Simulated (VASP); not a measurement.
# NaWO3 (Pm-3m) in VASP: further runs

Runs on NaWO3. Level: PBEsol. Tasks: single point.

All numbers are computed with VASP 6.6.1; they aren't measurements. Logs are shortened: lines on timing, memory, paths and dates and some standing lists are left out, and cuts for length are marked.

### 1 The cell of the first run

Symmetry: Pm-3m, No. 221, cubic system. Conventional cell: a = 3.951 Å, b = 3.951 Å, c = 3.951 Å, α = 90.00°, β = 90.00°, γ = 90.00°. Within 3.7 Å of Na (site symmetry m-3m) lie 12 O at 2.79 Å and 8 W at 3.42 Å. W (site symmetry m-3m) has 6 O at 1.98 Å within 2.6 Å. O (site symmetry 4/mmm) has 2 W at 1.98 Å within 2.6 Å.

### 2 Single point, PBEsol (12.34 Å³/atom)

INCAR reads:

```
SYSTEM = NaWO3
PREC = Accurate
ENCUT = 1130
EDIFF = 1E-6
ISMEAR = 0
SIGMA = 0.1
LREAL = .FALSE.
LASPH = .TRUE.
NELM = 120
ALGO = Normal
ISIF = 2
LWAVE = .FALSE.
LCHARG = .FALSE.
GGA = PS
NBANDS = 28
GGA_COMPAT = .FALSE.
```

KPOINTS reads:

```
Automatic mesh
0
G
  10 10 10
  0 0 0
```

POSCAR reads:

```
NaWO3
1.0
    3.9513898504      0.0000000000      0.0000000000
    0.0000000000      3.9513898504      0.0000000000
    0.0000000000      0.0000000000      3.9513898504
Na W O
1 1 3
Direct
    0.0000000000      0.0000000000      0.0000000000
    0.5000000000      0.5000000000      0.5000000000
    0.5000000000      0.5000000000      0.0000000000
    0.0000000000      0.5000000000      0.5000000000
    0.5000000000      0.0000000000      0.5000000000
```

Potentials or basis: VASP PAW PBE potentials, release 64 (Na_sv, W_sv, O).

Run with:

```sh
$ cat potpaw_PBE.64/Na_sv/POTCAR potpaw_PBE.64/W_sv/POTCAR potpaw_PBE.64/O/POTCAR > POTCAR
$ mpirun -np 1 vasp_std > vasp.out
```

OUTCAR:

```text
SYSTEM = NaWO3
   PREC = Accurate
   ENCUT = 1130
   EDIFF = 1E-6
   ISMEAR = 0
   LREAL = .FALSE.
   LASPH = .TRUE.
   NELM = 120
   ISIF = 2
   GGA = PS

 ion  position               nearest neighbor table
   1  0.000  0.000  0.000-
   2  0.500  0.500  0.500-   3 1.98   4 1.98   5 1.98   3 1.98   5 1.98   4 1.98
   3  0.500  0.500  0.000-   2 1.98   2 1.98
   4  0.000  0.500  0.500-   2 1.98   2 1.98
   5  0.500  0.000  0.500-   2 1.98   2 1.98

  LATTYP: Found a simple cubic cell.
 ALAT       =     3.9513898504

  Lattice vectors:

 A1 = (   3.9513898504,   0.0000000000,   0.0000000000)
 A2 = (   0.0000000000,   3.9513898504,   0.0000000000)
 A3 = (   0.0000000000,   0.0000000000,   3.9513898504)

Analysis of symmetry for initial positions (statically):
=====================================================================
 Subroutine PRICEL returns:
 Original cell was already a primitive cell.

 Routine SETGRP: Setting up the symmetry group for a
 simple cubic supercell.

 Subroutine GETGRP returns: Found 48 space group operations
 (whereof 48 operations were pure point group operations)
 out of a pool of 48 trial point group operations.

The static configuration has the point symmetry O_h .

Analysis of symmetry for dynamics (positions and initial velocities):
=====================================================================
 Subroutine PRICEL returns:
 Original cell was already a primitive cell.

 Routine SETGRP: Setting up the symmetry group for a
 simple cubic supercell.

 Subroutine GETGRP returns: Found 48 space group operations
 (whereof 48 operations were pure point group operations)
 out of a pool of 48 trial point group operations.

The dynamic configuration has the point symmetry O_h .

 Subroutine INISYM returns: Found 48 space group operations
 (whereof 48 operations are pure point group operations),
 and found     1 'primitive' translations

----------------------------------------------------------------------------------------

                                     Primitive cell

  volume of cell :      61.6950

  direct lattice vectors                    reciprocal lattice vectors
     3.951389850  0.000000000  0.000000000     0.253075510  0.000000000  0.000000000
     0.000000000  3.951389850  0.000000000     0.000000000  0.253075510  0.000000000
     0.000000000  0.000000000  3.951389850     0.000000000  0.000000000  0.253075510

  length of vectors
     3.951389850  3.951389850  3.951389850     0.253075510  0.253075510  0.253075510

  position of ions in fractional coordinates (direct lattice)
     0.000000000  0.000000000  0.000000000
     0.500000000  0.500000000  0.500000000
     0.500000000  0.500000000  0.000000000
     0.000000000  0.500000000  0.500000000
     0.500000000  0.000000000  0.500000000

  ion indices of the primitive-cell ions
   primitive index   ion index
                 1           1
                 2           2
                 3           3
                 4           4
                 5           5

----------------------------------------------------------------------------------------

 KPOINTS: Automatic mesh

Automatic generation of k-mesh.
 Grid dimensions read from file:
 generate k-points for:   10   10   10

 Generating k-lattice:

  Cartesian coordinates                     Fractional coordinates (reciprocal lattice)
     0.025307551  0.000000000  0.000000000     0.100000000  0.000000000  0.000000000
     0.000000000  0.025307551  0.000000000     0.000000000  0.100000000  0.000000000
     0.000000000  0.000000000  0.025307551     0.000000000  0.000000000  0.100000000

  Length of vectors
     0.025307551  0.025307551  0.025307551

  Shift w.r.t. Gamma in fractional coordinates (k-lattice)
     0.000000000  0.000000000  0.000000000

 Subroutine IBZKPT returns following result:
 ===========================================

 Found     56 irreducible k-points:

 Following reciprocal coordinates:
            Coordinates               Weight
  0.000000  0.000000  0.000000      1.000000
  0.100000  0.000000  0.000000      6.000000
  0.200000  0.000000  0.000000      6.000000
  0.300000  0.000000  0.000000      6.000000
  0.400000  0.000000  0.000000      6.000000
  0.500000  0.000000  0.000000      3.000000
[... 16 lines left out ...]
  0.200000  0.100000  0.100000     24.000000
  0.300000  0.100000  0.100000     24.000000
 [... further k-points ...]
   k-points           NKPTS =     56   k-points in BZ     NKDIM =     56   number of bands    NBANDS=     28
   number of dos      NEDOS =    301   number of ions     NIONS =      5
   total plane-waves  NPLWV = 110592
   dimension x,y,z NGX =    48 NGY =   48 NGZ =   48
   dimension x,y,z NGXF=    96 NGYF=   96 NGZF=   96
   ions per type =               1   1   3
   NGX,Y,Z   is equivalent  to a cutoff of  20.19, 20.19, 20.19 a.u.
   NGXF,Y,Z  is equivalent  to a cutoff of  40.39, 40.39, 40.39 a.u.
 SYSTEM =  NaWO3
[... 31 lines left out ...]
  Fermi-wavevector in a.u.,A,eV,Ry     =   1.428629  2.699718 27.769244  2.040982
  Thomas-Fermi vector in A             =   2.548670
   LORBIT       =      0    0 simple, 1 ext, 2 COOP (PROOUT), +10 PAW based schemes
   GGA     = PS    functional components
   LHFCALC =     F    Hartree Fock is set to
   AEXX    =    0.0000 exact exchange contribution
   IVDW    =     0    specifies the selected vdW correction
   LEPSILON=     F    determine dielectric tensor
   LRPA    =     F    only Hartree local field effects (RPA)
 non-spin polarized calculation
 Gauss-broadening in eV      SIGMA  =   0.10
  energy-cutoff  :     1130.00
  volume of cell :       61.69
 maximum number of plane-waves:      5400
 NGX is ok and might be reduce to    48
   NGX = 21   NGY = 21   NGZ = 21

 number of electron      41.0000004 magnetization

 Free energy of the ion-electron system (eV)
  ---------------------------------------------------
  ext. energy  EPLUGINS =         0.00000000
  ---------------------------------------------------
  free energy    TOTEN  =       -41.54352611 eV

  energy without entropy =      -41.53096972  energy(sigma->0) =      -41.53724792

 E-fermi :   5.3619     XC(G=0): -10.6922

 val. band max:        5.3453687797   @ k =   0.2000   0.1000   0.0000
 cond. band min:       5.3634879627   @ k =   0.3000   0.2000   0.1000
 fundamental gap:      0.0181191830
 Fermi energy:         5.3619097656

 k-point     1 :       0.0000    0.0000    0.0000
  band No.  band energies     occupation
      1     -70.7882      2.00000
      2     -46.7501      2.00000
      3     -34.9829      2.00000
      4     -34.9829      2.00000
      5     -34.9829      2.00000
      6     -18.8313      2.00000
[... 20 lines left out ...]
     27      13.9935      0.00000
     28      13.9935      0.00000

 k-point     2 :       0.1000    0.0000    0.0000
  band No.  band energies     occupation
      1     -70.7882      2.00000
      2     -46.7501      2.00000
      3     -34.9881      2.00000
      4     -34.9826      2.00000
      5     -34.9826      2.00000
      6     -18.8338      2.00000
[... 20 lines left out ...]
     27      13.8334      0.00000
     28      14.1445      0.00000

 k-point     3 :       0.2000    0.0000    0.0000
  band No.  band energies     occupation
      1     -70.7881      2.00000
      2     -46.7500      2.00000
      3     -35.0017      2.00000
      4     -34.9821      2.00000
      5     -34.9821      2.00000
      6     -18.8407      2.00000
[... 20 lines left out ...]
     27      13.3820      0.00000
     28      14.5589      0.00000

 k-point     4 :       0.3000    0.0000    0.0000
  band No.  band energies     occupation
      1     -70.7880      2.00000
      2     -46.7499      2.00000
      3     -35.0184      2.00000
      4     -34.9813      2.00000
      5     -34.9813      2.00000
      6     -18.8492      2.00000
[... 578 lines left out ...]
     27      13.9903      0.00000
     28      13.9903      0.00000

 k-point    23 :       0.2000    0.1000    0.1000
  band No.  band energies     occupation
      1     -70.7881      2.00000
      2     -46.7500      2.00000
      3     -35.0012      2.00000
      4     -34.9871      2.00000
      5     -34.9870      2.00000
      6     -18.8402      2.00000
[... 20 lines left out ...]
     27      13.5676      0.00000
     28      14.3599      0.00000

 k-point    24 :       0.3000    0.1000    0.1000
  band No.  band energies     occupation
      1     -70.7880      2.00000
      2     -46.7499      2.00000
      3     -35.0180      2.00000
      4     -34.9863      2.00000
      5     -34.9863      2.00000
      6     -18.8478      2.00000
[... 20 lines left out ...]
     27      12.9801      0.00000
     28      14.8596      0.00000

 [... further k-points ...]

------------------------ aborting loop because EDIFF is reached ----------------------------------------

  FORCE on cell =-STRESS in cart. coord.  units (eV):
  Direction    XX          YY          ZZ          XY          YZ          ZX
  --------------------------------------------------------------------------------------
  -------------------------------------------------------------------------------------
  Total       -4.0133414     -4.0133414     -4.0133414      0.0000000      0.0000000      0.0000000
  in kB     -104.2238356   -104.2238356   -104.2238356      0.0000000      0.0000000      0.0000000
  external PRESSURE =    -104.2238356 kB  Pullay stress =       0.0000000 kB

 VOLUME and BASIS-vectors are now :
 -----------------------------------------------------------------------------
  energy-cutoff  :     1130.00
  volume of cell :       61.69
      direct lattice vectors                 reciprocal lattice vectors
     3.951389850  0.000000000  0.000000000     0.253075510  0.000000000  0.000000000
     0.000000000  3.951389850  0.000000000     0.000000000  0.253075510  0.000000000
     0.000000000  0.000000000  3.951389850     0.000000000  0.000000000  0.253075510

 POSITION                                       TOTAL-FORCE (eV/Angst)
 -----------------------------------------------------------------------------------
      0.00000      0.00000      0.00000         0.000000      0.000000      0.000000
      1.97569      1.97569      1.97569         0.000000      0.000000      0.000000
      1.97569      1.97569      0.00000         0.000000      0.000000      0.000000
      0.00000      1.97569      1.97569         0.000000      0.000000      0.000000
      1.97569      0.00000      1.97569         0.000000      0.000000      0.000000
 -----------------------------------------------------------------------------------
    total drift:                                0.000000     -0.000000     -0.000000

  FREE ENERGIE OF THE ION-ELECTRON SYSTEM (eV)
  ---------------------------------------------------
  free  energy   TOTEN  =       -41.5435261123 eV

  energy  without entropy=      -41.5309697211  energy(sigma->0) =      -41.53724792
```

Wall time 3.1 min (1 thread of Intel Xeon Platinum 8375C at 2.90GHz (Ice Lake), shared host); peak memory 0.51 GiB.

Results:

```
Free energy            : -41.5435 eV
Pressure               : -10.4 GPa
Band gap on the k mesh : zero (an odd number of electrons rules out a gap without spin polarisation)
```

Caveat: the cell stands under tension; the PAW data sets were made with another functional, which shifts forces and pressure a little; spin-orbit coupling is left out, which moves the levels of the heavy elements; an odd number of electrons without spin polarisation forces a metal; a magnetic or distorted state may lie lower.

### 3 Single point, PBEsol (10.59 Å³/atom)

This run uses another cell than the first one, of 10.59 Å³/atom.

INCAR reads:

```
PREC = Accurate
ENCUT = 1130
EDIFF = 1E-6
ISMEAR = 0
SIGMA = 0.1
LREAL = F
LASPH = T
NELM = 120
ALGO = Normal
ISIF = 2
LWAVE = F
LCHARG = F
GGA = PS
NBANDS = 28
GGA_COMPAT = F
```

KPOINTS reads:

```
regular mesh
0
Gamma
  10 10 10
```

Edit POSCAR of step 2 so:

```diff
@@ -2,5 +2,5 @@
 1.0
-    3.9513898504      0.0000000000      0.0000000000
-    0.0000000000      3.9513898504      0.0000000000
-    0.0000000000      0.0000000000      3.9513898504
+    3.7554477358      0.0000000000      0.0000000000
+    0.0000000000      3.7554477358      0.0000000000
+    0.0000000000      0.0000000000      3.7554477358
 Na W O
```

Potentials or basis: VASP PAW PBE potentials, release 64 (Na_sv, W_sv, O).

Run with:

```sh
$ cat potpaw_PBE.64/Na_sv/POTCAR potpaw_PBE.64/W_sv/POTCAR potpaw_PBE.64/O/POTCAR > POTCAR
$ mpirun -np 1 vasp_std > vasp.out
```

It took 4.1 min on 1 thread of Intel Xeon Platinum 8175M at 2.50GHz (Skylake/Cascade Lake), shared host; peak memory 0.41 GiB.

Results (log left out):

```
Free energy            : -41.1908 eV
Pressure               : 28.1 GPa
Band gap on the k mesh : zero (an odd number of electrons rules out a gap without spin polarisation)
```

Levels at points of the mesh, in eV from the Fermi level:
| k point | band 17 | band 18 | band 19 | band 20 | band 21 | band 22 | band 23 | band 24 |
| --- | --- | --- | --- | --- | --- | --- | --- | --- |
| (0.00, 0.00, 0.00) | -4.52 | -4.00 | -4.00 | -4.00 | -1.65 | -1.65 | -1.65 | 2.36 |
| (0.50, 0.00, 0.00) | -5.74 | -4.99 | -4.12 | -4.12 | -1.54 | 2.00 | 2.00 | 4.18 |
| (0.50, 0.50, 0.00) | -5.45 | -5.45 | -4.90 | -3.18 | 2.05 | 2.05 | 3.56 | 5.59 |
| (0.50, 0.50, 0.50) | -8.90 | -3.16 | -3.16 | -3.16 | 3.61 | 3.61 | 3.61 | 4.77 |

Caveat: the cell stands under pressure; the PAW data sets were made with another functional, which shifts forces and pressure a little; spin-orbit coupling is left out, which moves the levels of the heavy elements; an odd number of electrons without spin polarisation forces a metal; a magnetic or distorted state may lie lower.

### 4 Single point, PBEsol (11.29 Å³/atom)

This run uses another cell than the first one, of 11.29 Å³/atom.

INCAR reads:

```
SYSTEM = NaWO3
PREC = Accurate
ENCUT = 1130
EDIFF = 1E-6
ISMEAR = 0
SIGMA = 0.1
LREAL = .False.
LASPH = .True.
NELM = 120
ALGO = Normal
ISIF = 2
LWAVE = .False.
LCHARG = .False.
GGA = PS
NBANDS = 28
GGA_COMPAT = .False.
```

KPOINTS reads:

```
regular mesh
0
Gamma
  10 10 10
  0 0 0
```

Edit POSCAR of step 3 so:

```diff
@@ -2,5 +2,5 @@
 1.0
-    3.7554477358      0.0000000000      0.0000000000
-    0.0000000000      3.7554477358      0.0000000000
-    0.0000000000      0.0000000000      3.7554477358
+    3.8362347026      0.0000000000      0.0000000000
+    0.0000000000      3.8362347026      0.0000000000
+    0.0000000000      0.0000000000      3.8362347026
 Na W O
```

Run with:

```sh
$ cat potpaw_PBE.64/Na_sv/POTCAR potpaw_PBE.64/W_sv/POTCAR potpaw_PBE.64/O/POTCAR > POTCAR
$ mpirun -np 1 vasp_std > vasp.out
```

Wall time 2.5 min (1 thread of Intel Xeon Platinum 8375C at 2.90GHz (Ice Lake), shared host); peak memory 0.44 GiB.

Results (log left out):

```
Free energy            : -41.5877 eV
Pressure               : 8.9 GPa
Band gap on the k mesh : zero (an odd number of electrons rules out a gap without spin polarisation)
```

Levels at points of the mesh, in eV from the Fermi level:
| k point | band 17 | band 18 | band 19 | band 20 | band 21 | band 22 | band 23 | band 24 |
| --- | --- | --- | --- | --- | --- | --- | --- | --- |
| (0.00, 0.00, 0.00) | -4.16 | -3.80 | -3.80 | -3.80 | -1.51 | -1.51 | -1.51 | 2.30 |
| (0.50, 0.00, 0.00) | -5.50 | -4.58 | -3.90 | -3.90 | -1.42 | 1.81 | 1.81 | 3.62 |
| (0.50, 0.50, 0.00) | -5.04 | -5.04 | -4.82 | -2.95 | 1.85 | 1.85 | 3.22 | 4.89 |
| (0.50, 0.50, 0.50) | -8.27 | -2.93 | -2.93 | -2.93 | 3.27 | 3.27 | 3.27 | 4.86 |

Caveat: the cell stands under pressure; the PAW data sets were made with another functional, which shifts forces and pressure a little; spin-orbit coupling is left out, which moves the levels of the heavy elements; an odd number of electrons without spin polarisation forces a metal; a magnetic or distorted state may lie lower.

### 5 Single point, PBEsol (10.94 Å³/atom)

This run uses another cell than the first one, of 10.94 Å³/atom.

INCAR reads:

```
PREC     = Accurate       # precision mode
ENCUT    = 1130           # plane-wave cutoff, eV
EDIFF    = 1E-6           # SCF threshold, eV
ISMEAR   = 0              # smearing method
SIGMA    = 0.1            # smearing width, eV
LREAL    = False          # projectors in reciprocal space
LASPH    = True           # aspherical terms in the spheres
NELM     = 120            # most SCF steps
ALGO     = Normal         # electronic algorithm
ISIF     = 2              # what is computed and relaxed
LWAVE    = False          # write WAVECAR
LCHARG   = False          # write CHGCAR
GGA      = PS             # functional
NBANDS   = 28             # bands
GGA_COMPAT= False
```

KPOINTS reads:

```
regular mesh
0
Gamma
  10 10 10
```

Edit POSCAR of step 4 so:

```diff
@@ -2,5 +2,5 @@
 1.0
-    3.8362347026      0.0000000000      0.0000000000
-    0.0000000000      3.8362347026      0.0000000000
-    0.0000000000      0.0000000000      3.8362347026
+    3.7962710182      0.0000000000      0.0000000000
+    0.0000000000      3.7962710182      0.0000000000
+    0.0000000000      0.0000000000      3.7962710182
 Na W O
```

Run with:

```sh
$ cat potpaw_PBE.64/Na_sv/POTCAR potpaw_PBE.64/W_sv/POTCAR potpaw_PBE.64/O/POTCAR > POTCAR
$ mpirun -np 1 vasp_std > vasp.out
```

It took 3 min on 1 thread of AMD EPYC 7R13 (Zen 3), shared host; peak memory 0.39 GiB.

It converged, with:

| Quantity | Value |
| --- | --- |
| Free energy | -41.4416 eV |
| Pressure | 17.8 GPa |
| Band gap on the k mesh | zero (an odd number of electrons rules out a gap without spin polarisation) |

Levels at points of the mesh, in eV from the Fermi level:
```tsv
k point	band 18	band 19	band 20	band 21	band 22	band 23
(0.00, 0.00, 0.00)	-3.90	-3.90	-3.90	-1.58	-1.58	-1.58
(0.50, 0.00, 0.00)	-4.78	-4.01	-4.01	-1.48	1.90	1.90
(0.50, 0.50, 0.00)	-5.24	-4.86	-3.06	1.94	1.94	3.39
(0.50, 0.50, 0.50)	-3.04	-3.04	-3.04	3.43	3.43	3.43
```

Caveat: the cell stands under pressure; the PAW data sets were made with another functional, which shifts forces and pressure a little; spin-orbit coupling is left out, which moves the levels of the heavy elements; an odd number of electrons without spin polarisation forces a metal; a magnetic or distorted state may lie lower.

### 6 The runs side by side

| cell | gap on the mesh (eV) | pressure (GPa) |
| --- | --- | --- |
| a = 3.951 Å, 5 atoms | none | -10.4 |
| a = 3.755 Å, 5 atoms | none | 28.1 |
| a = 3.836 Å, 5 atoms | none | 8.9 |
| a = 3.796 Å, 5 atoms | none | 17.8 |

Alike in all rows: task single point; level PBEsol; potentials or basis VASP PAW PBE potentials, release 64 (Na_sv, W_sv, O); no spin polarisation; k mesh 10 × 10 × 10; cutoff (eV) 1130; smearing gaussian 0.1 eV.

Caveats: the PAW data sets were made with another functional, which shifts forces and pressure a little; spin-orbit coupling is left out, which moves the levels of the heavy elements; an odd number of electrons without spin polarisation forces a metal; a magnetic or distorted state may lie lower; the cell stands under pressure (at least some runs); the cell stands under tension (at least some runs).

Total energies depend on the potentials used, so only differences within one code and one set of settings carry meaning.

The gap in the log of VASP goes by the Fermi energy; the results here count the filled bands.